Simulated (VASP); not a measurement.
# MgPd (Pm-3m) in VASP: further runs, part 2 of 2

VASP 6.6.1. Earlier steps stand in the parts before.

## (4) Single point, r2SCAN (strain -0.050 along x and y, +0.000 along z, atoms carried along)

The input, POSCAR:

```
MgPd
1.0
    3.0020000000      0.0000000000      0.0000000000
    0.0000000000      3.0020000000      0.0000000000
    0.0000000000      0.0000000000      3.1600000000
Mg Pd
1 1
Direct
    0.0000000000      0.0000000000      0.0000000000
    0.5000000000      0.5000000000      0.5000000000
```

The input, INCAR.step1:

```
PREC = Accurate
ENCUT = 520
ISMEAR = 0
SIGMA = 0.15
LREAL = F
LASPH = T
NELM = 80
NBANDS = 13
GGA = PE
ALGO = Normal
EDIFF = 1E-4
LWAVE = T
LCHARG = F
```

The input, INCAR.step2:

```
PREC = Accurate
ENCUT = 520
EDIFF = 1E-7
ISMEAR = 0
SIGMA = 0.15
LREAL = F
LASPH = T
NELM = 80
ALGO = Normal
ISIF = 2
LWAVE = F
LCHARG = T
METAGGA = R2SCAN
LMIXTAU = T
LELF = T
LVHAR = T
NBANDS = 13
ISTART = 1
```

The input, KPOINTS:

```
regular mesh
0
Gamma
  16 16 16
```

Potentials or basis: VASP PAW PBE potentials, release 64 (Mg, Pd).

Run with:

```bash
cat potpaw_PBE.64/Mg/POTCAR potpaw_PBE.64/Pd/POTCAR > POTCAR
cp INCAR.step1 INCAR
mpirun -np 1 vasp_std > vasp.out
cp INCAR.step2 INCAR
mpirun -np 1 vasp_std > vasp.out
```

OUTCAR:

```text
PREC = Accurate
   ENCUT = 520
   EDIFF = 1E-7
   ISMEAR = 0
   LREAL = F
   LASPH = T
   NELM = 80
   ISIF = 2
   METAGGA = R2SCAN
   ISTART = 1

 ion  position               nearest neighbor table
   1  0.000  0.000  0.000-   2 2.65   2 2.65   2 2.65   2 2.65   2 2.65   2 2.65   2 2.65   2 2.65

   2  0.500  0.500  0.500-   1 2.65   1 2.65   1 2.65   1 2.65   1 2.65   1 2.65   1 2.65   1 2.65

  LATTYP: Found a simple tetragonal cell.
 ALAT       =     3.0020000000
 C/A-ratio  =     1.0526315789

  Lattice vectors:

 A1 = (   3.0020000000,   0.0000000000,   0.0000000000)
 A2 = (   0.0000000000,   3.0020000000,   0.0000000000)
 A3 = (   0.0000000000,   0.0000000000,   3.1600000000)

Analysis of symmetry for initial positions (statically):
=====================================================================
 Subroutine PRICEL returns:
 Original cell was already a primitive cell.

 Routine SETGRP: Setting up the symmetry group for a
 simple tetragonal supercell.

 Subroutine GETGRP returns: Found 16 space group operations
 (whereof 16 operations were pure point group operations)
 out of a pool of 16 trial point group operations.

The static configuration has the point symmetry D_4h.

Analysis of symmetry for dynamics (positions and initial velocities):
=====================================================================
 Subroutine PRICEL returns:
 Original cell was already a primitive cell.

 Routine SETGRP: Setting up the symmetry group for a
 simple tetragonal supercell.

 Subroutine GETGRP returns: Found 16 space group operations
 (whereof 16 operations were pure point group operations)
 out of a pool of 16 trial point group operations.

The dynamic configuration has the point symmetry D_4h.

 Subroutine INISYM returns: Found 16 space group operations
 (whereof 16 operations are pure point group operations),
 and found     1 'primitive' translations

----------------------------------------------------------------------------------------

                                     Primitive cell

  volume of cell :      28.4779

  direct lattice vectors                    reciprocal lattice vectors
     3.002000000  0.000000000  0.000000000     0.333111259  0.000000000  0.000000000
     0.000000000  3.002000000  0.000000000     0.000000000  0.333111259  0.000000000
     0.000000000  0.000000000  3.160000000     0.000000000  0.000000000  0.316455696

  length of vectors
     3.002000000  3.002000000  3.160000000     0.333111259  0.333111259  0.316455696

  position of ions in fractional coordinates (direct lattice)
     0.000000000  0.000000000  0.000000000
     0.500000000  0.500000000  0.500000000

  ion indices of the primitive-cell ions
   primitive index   ion index
                 1           1
                 2           2

----------------------------------------------------------------------------------------

 KPOINTS: regular mesh

Automatic generation of k-mesh.
 Grid dimensions read from file:
 generate k-points for:   16   16   16

 Generating k-lattice:

  Cartesian coordinates                     Fractional coordinates (reciprocal lattice)
[... 43 lines left out ...]
   number of dos      NEDOS =    301   number of ions     NIONS =      2
   total plane-waves  NPLWV =  13824
   dimension x,y,z NGX =    24 NGY =   24 NGZ =   24
   dimension x,y,z NGXF=    48 NGYF=   48 NGZF=   48
   ions per type =               1   1
   NGX,Y,Z   is equivalent  to a cutoff of  13.29, 13.29, 12.63 a.u.
   NGXF,Y,Z  is equivalent  to a cutoff of  26.58, 26.58, 25.25 a.u.
 SYSTEM =  unknown system
   PREC   = accura    normal or accurate (medium, high low for compatibility)
   ISTART =      1    job   : 0-new  1-cont  2-samecut
   ICHARG =      0    charge: 1-file 2-atom 10-const
   ISPIN  =      1    spin polarized calculation?
   LNONCOLLINEAR =      F non collinear calculations
   LSORBIT =      F    spin-orbit coupling
   LASPH  =      T    aspherical Exc in radial PAW
   ENCUT  =  520.0 eV  38.22 Ry    6.18 a.u.   5.58  5.58  5.88*2*pi/ulx,y,z
   NELM   =     80;   NELMIN=  2; NELMDL=  0     # of ELM steps
   EDIFF  = 0.1E-06   stopping-criterion for ELM
   LREAL  =      F    real-space projection
   EDIFFG = 0.1E-05   stopping-criterion for IOM
   NSW    =      0    number of steps for IOM
   IBRION =     -1    ionic relax: 0-MD 1-quasi-New 2-CG
   NFREE  =      0    steps in history (QN), initial steepest desc. (CG)
   ISIF   =      2    stress and relaxation
   ISYM   =      2    0-nonsym 1-usesym 2-fastsym
   POTIM  = 0.5000    time-step for ionic-motion
   TEBEG  =    0.0;   TEEND  =   0.0 temperature during run
   PSTRESS=    0.0 pullay stress
   NELECT =      12.0000    total number of electrons
   NUPDOWN=      -1.0000    fix difference up-down
   EMIN   =  10.00;   EMAX   =-10.00  energy-range for DOS
   EFERMI =   0.00;   METHOD = LEGACY
   ISMEAR =     0;   SIGMA  =   0.15  broadening in eV -4-tet -1-fermi 0-gaus
   EFERMI_NEDOS =   21; number of points for ismear=-14 and -15
   IALGO  =     38    algorithm
   IMIX   =      4    mixing-type and parameters
     AMIX     =   0.40;   BMIX     =  1.00
     AMIX_MAG =   1.60;   BMIX_MAG =  1.00
  volume/ion in A,a.u.               =      14.24        96.09
  Fermi-wavevector in a.u.,A,eV,Ry     =   1.227342  2.319341 20.495402  1.506370
  Thomas-Fermi vector in A             =   2.362309
   LORBIT       =      0    0 simple, 1 ext, 2 COOP (PROOUT), +10 PAW based schemes
   METAGGA = R2SCAN    functional components
   LHFCALC =     F    Hartree Fock is set to
   AEXX    =    0.0000 exact exchange contribution
   IVDW    =     0    specifies the selected vdW correction
   LEPSILON=     F    determine dielectric tensor
   LRPA    =     F    only Hartree local field effects (RPA)
 non-spin polarized calculation
 Gauss-broadening in eV      SIGMA  =   0.15
  energy-cutoff  :      520.00
  volume of cell :       28.48
 maximum number of plane-waves:       785
 NGX is ok and might be reduce to    24
   NGX = 11   NGY = 11   NGZ = 11

 number of electron      11.9999998 magnetization

 Free energy of the ion-electron system (eV)
  ---------------------------------------------------
  ext. energy  EPLUGINS =         0.00000000
  ---------------------------------------------------
  free energy    TOTEN  =       -28.46715489 eV

  energy without entropy =      -28.45883630  energy(sigma->0) =      -28.46299560

 E-fermi :   7.9640     XC(G=0): -12.6359

 val. band max:        7.9610438493   @ k =   0.5000   0.1250   0.4375
 cond. band min:       7.9674340723   @ k =   0.4375   0.4375   0.1875
 fundamental gap:      0.0063902230
 Fermi energy:         7.9640041481

 k-point     1 :       0.0000    0.0000    0.0000
  band No.  band energies     occupation
      1      -0.7463      2.00000
      2       2.9972      2.00000
      3       3.0295      2.00000
      4       5.4038      2.00000
      5       5.4038      2.00000
      6       5.5980      2.00000
      7      14.7678      0.00000
      8      16.5060      0.00000
      9      16.5060      0.00000
     10      18.4059      0.00000
     11      18.8016      0.00000
     12      25.3225      0.00000
     13      28.3231      0.00000
[... 354 lines left out ...]
  band No.  band energies     occupation
      1       2.4131      2.00000
      2       3.5516      2.00000
      3       3.6844      2.00000
      4       4.3187      2.00000
      5       5.3631      2.00000
      6       5.4121      2.00000
      7       7.9256      1.28304
      8      16.7399      0.00000
      9      18.1908      0.00000
     10      19.0441      0.00000
     11      21.9212      0.00000
     12      22.3770      0.00000
     13      24.8133      0.00000

 [... further k-points ...]

------------------------ aborting loop because EDIFF is reached ----------------------------------------

  FORCE on cell =-STRESS in cart. coord.  units (eV):
  Direction    XX          YY          ZZ          XY          YZ          ZX
  --------------------------------------------------------------------------------------
  -------------------------------------------------------------------------------------
  Total        2.1940085      2.1940085      2.2157751      0.0000000      0.0000000     -0.0000000
  in kB      123.4355993    123.4355993    124.6601940      0.0000000      0.0000000     -0.0000000
  external PRESSURE =     123.8437975 kB  Pullay stress =       0.0000000 kB

 VOLUME and BASIS-vectors are now :
 -----------------------------------------------------------------------------
  energy-cutoff  :      520.00
  volume of cell :       28.48
      direct lattice vectors                 reciprocal lattice vectors
     3.002000000  0.000000000  0.000000000     0.333111259  0.000000000  0.000000000
     0.000000000  3.002000000  0.000000000     0.000000000  0.333111259  0.000000000
     0.000000000  0.000000000  3.160000000     0.000000000  0.000000000  0.316455696

 POSITION                                       TOTAL-FORCE (eV/Angst)
 -----------------------------------------------------------------------------------
      0.00000      0.00000      0.00000         0.000000      0.000000      0.000000
      1.50100      1.50100      1.58000         0.000000      0.000000      0.000000
 -----------------------------------------------------------------------------------
    total drift:                                0.000000     -0.000000     -0.000000

  FREE ENERGIE OF THE ION-ELECTRON SYSTEM (eV)
  ---------------------------------------------------
  free  energy   TOTEN  =       -28.4671548890 eV

  energy  without entropy=      -28.4588363047  energy(sigma->0) =      -28.46299560
```

OSZICAR.step1:

```text
N       E                     dE             d eps       ncg     rms          rms(c)
DAV:   1     0.453137334614E+02    0.45314E+02   -0.59473E+03 11434   0.831E+02
DAV:   2    -0.738851766088E+01   -0.52702E+02   -0.48892E+02 12070   0.167E+02
DAV:   3    -0.830858187277E+01   -0.92006E+00   -0.91846E+00 12928   0.226E+01
DAV:   4    -0.831317395608E+01   -0.45921E-02   -0.45918E-02 11988   0.173E+00
DAV:   5    -0.831324169325E+01   -0.67737E-04   -0.67737E-04 13150   0.216E-01    0.534E+00
DAV:   6    -0.807739780924E+01    0.23584E+00   -0.20579E+00 12000   0.107E+01    0.151E+00
DAV:   7    -0.802769054432E+01    0.49707E-01   -0.19223E-01 11645   0.343E+00    0.108E+00
DAV:   8    -0.801198520851E+01    0.15705E-01   -0.83450E-03 12350   0.769E-01    0.850E-02
DAV:   9    -0.801185639473E+01    0.12881E-03   -0.34649E-04 12590   0.144E-01    0.518E-02
DAV:  10    -0.801184846685E+01    0.79279E-05   -0.17924E-05  6120   0.313E-02
   1 F= -.80118485E+01 E0= -.80075652E+01  d E =-.856662E-02
```

Run time: 6.5 min. Hardware: 1 thread of Intel Xeon Platinum 8375C at 2.90GHz (Ice Lake), shared host; peak memory 0.28 GiB.

Results:

```
Free energy            : -28.4672 eV
Pressure               : 12.4 GPa
Band gap on the k mesh : none (metal or under the smearing width)
```

Levels at points of the mesh, in eV from the Fermi level:
```
           k point  band 2  band 3  band 4  band 5  band 6  band 7  band 8  band 9  band 10  band 11
(0.00, 0.00, 0.00)   -4.97   -4.93   -2.56   -2.56   -2.37    6.80    8.54    8.54    10.44    10.84
(0.50, 0.00, 0.00)   -4.43   -3.72   -3.67   -3.34   -2.42   -0.05    8.82   10.48    12.06    14.42
(0.50, 0.50, 0.00)   -4.36   -3.51   -3.51   -1.44   -0.25   -0.25    3.52    6.68    14.34    14.82
(0.00, 0.00, 0.50)   -4.59   -4.20   -3.29   -3.29   -2.28   -0.77    8.98   11.87    11.87    15.29
(0.50, 0.00, 0.50)   -4.58   -3.26   -3.15   -1.69   -0.70   -0.55    2.94    6.06    15.66    15.69
(0.50, 0.50, 0.50)   -5.08   -5.08   -1.67   -1.41    3.48    3.61    3.61    7.89     7.89     7.92
```

Caveat: the PAW data sets were made with another functional, which shifts forces and pressure a little.

## (5) The runs side by side

```tsv
cell	gap on the mesh (eV)	pressure (GPa)
strain -0.050 along x and y, -0.050 along z, atoms carried along	none	21.5
strain +0.000 along x and y, +0.050 along z, atoms carried along	none	-5.2
strain -0.050 along x and y, +0.000 along z, atoms carried along	none	12.4
```

Alike in all rows: task single point; level r2SCAN; potentials or basis VASP PAW PBE potentials, release 64 (Mg, Pd); no spin polarisation; k mesh 16 × 16 × 16; cutoff (eV) 520; smearing gaussian 0.15 eV.

Caveats: the PAW data sets were made with another functional, which shifts forces and pressure a little (some runs); so large a pressure means that the cell lies far from this level's equilibrium, or that cutoff or potentials fall short (some runs); the potentials were made for another functional, which shifts forces and pressure (some runs).

Absolute energies hang on the potentials; compare differences alone.
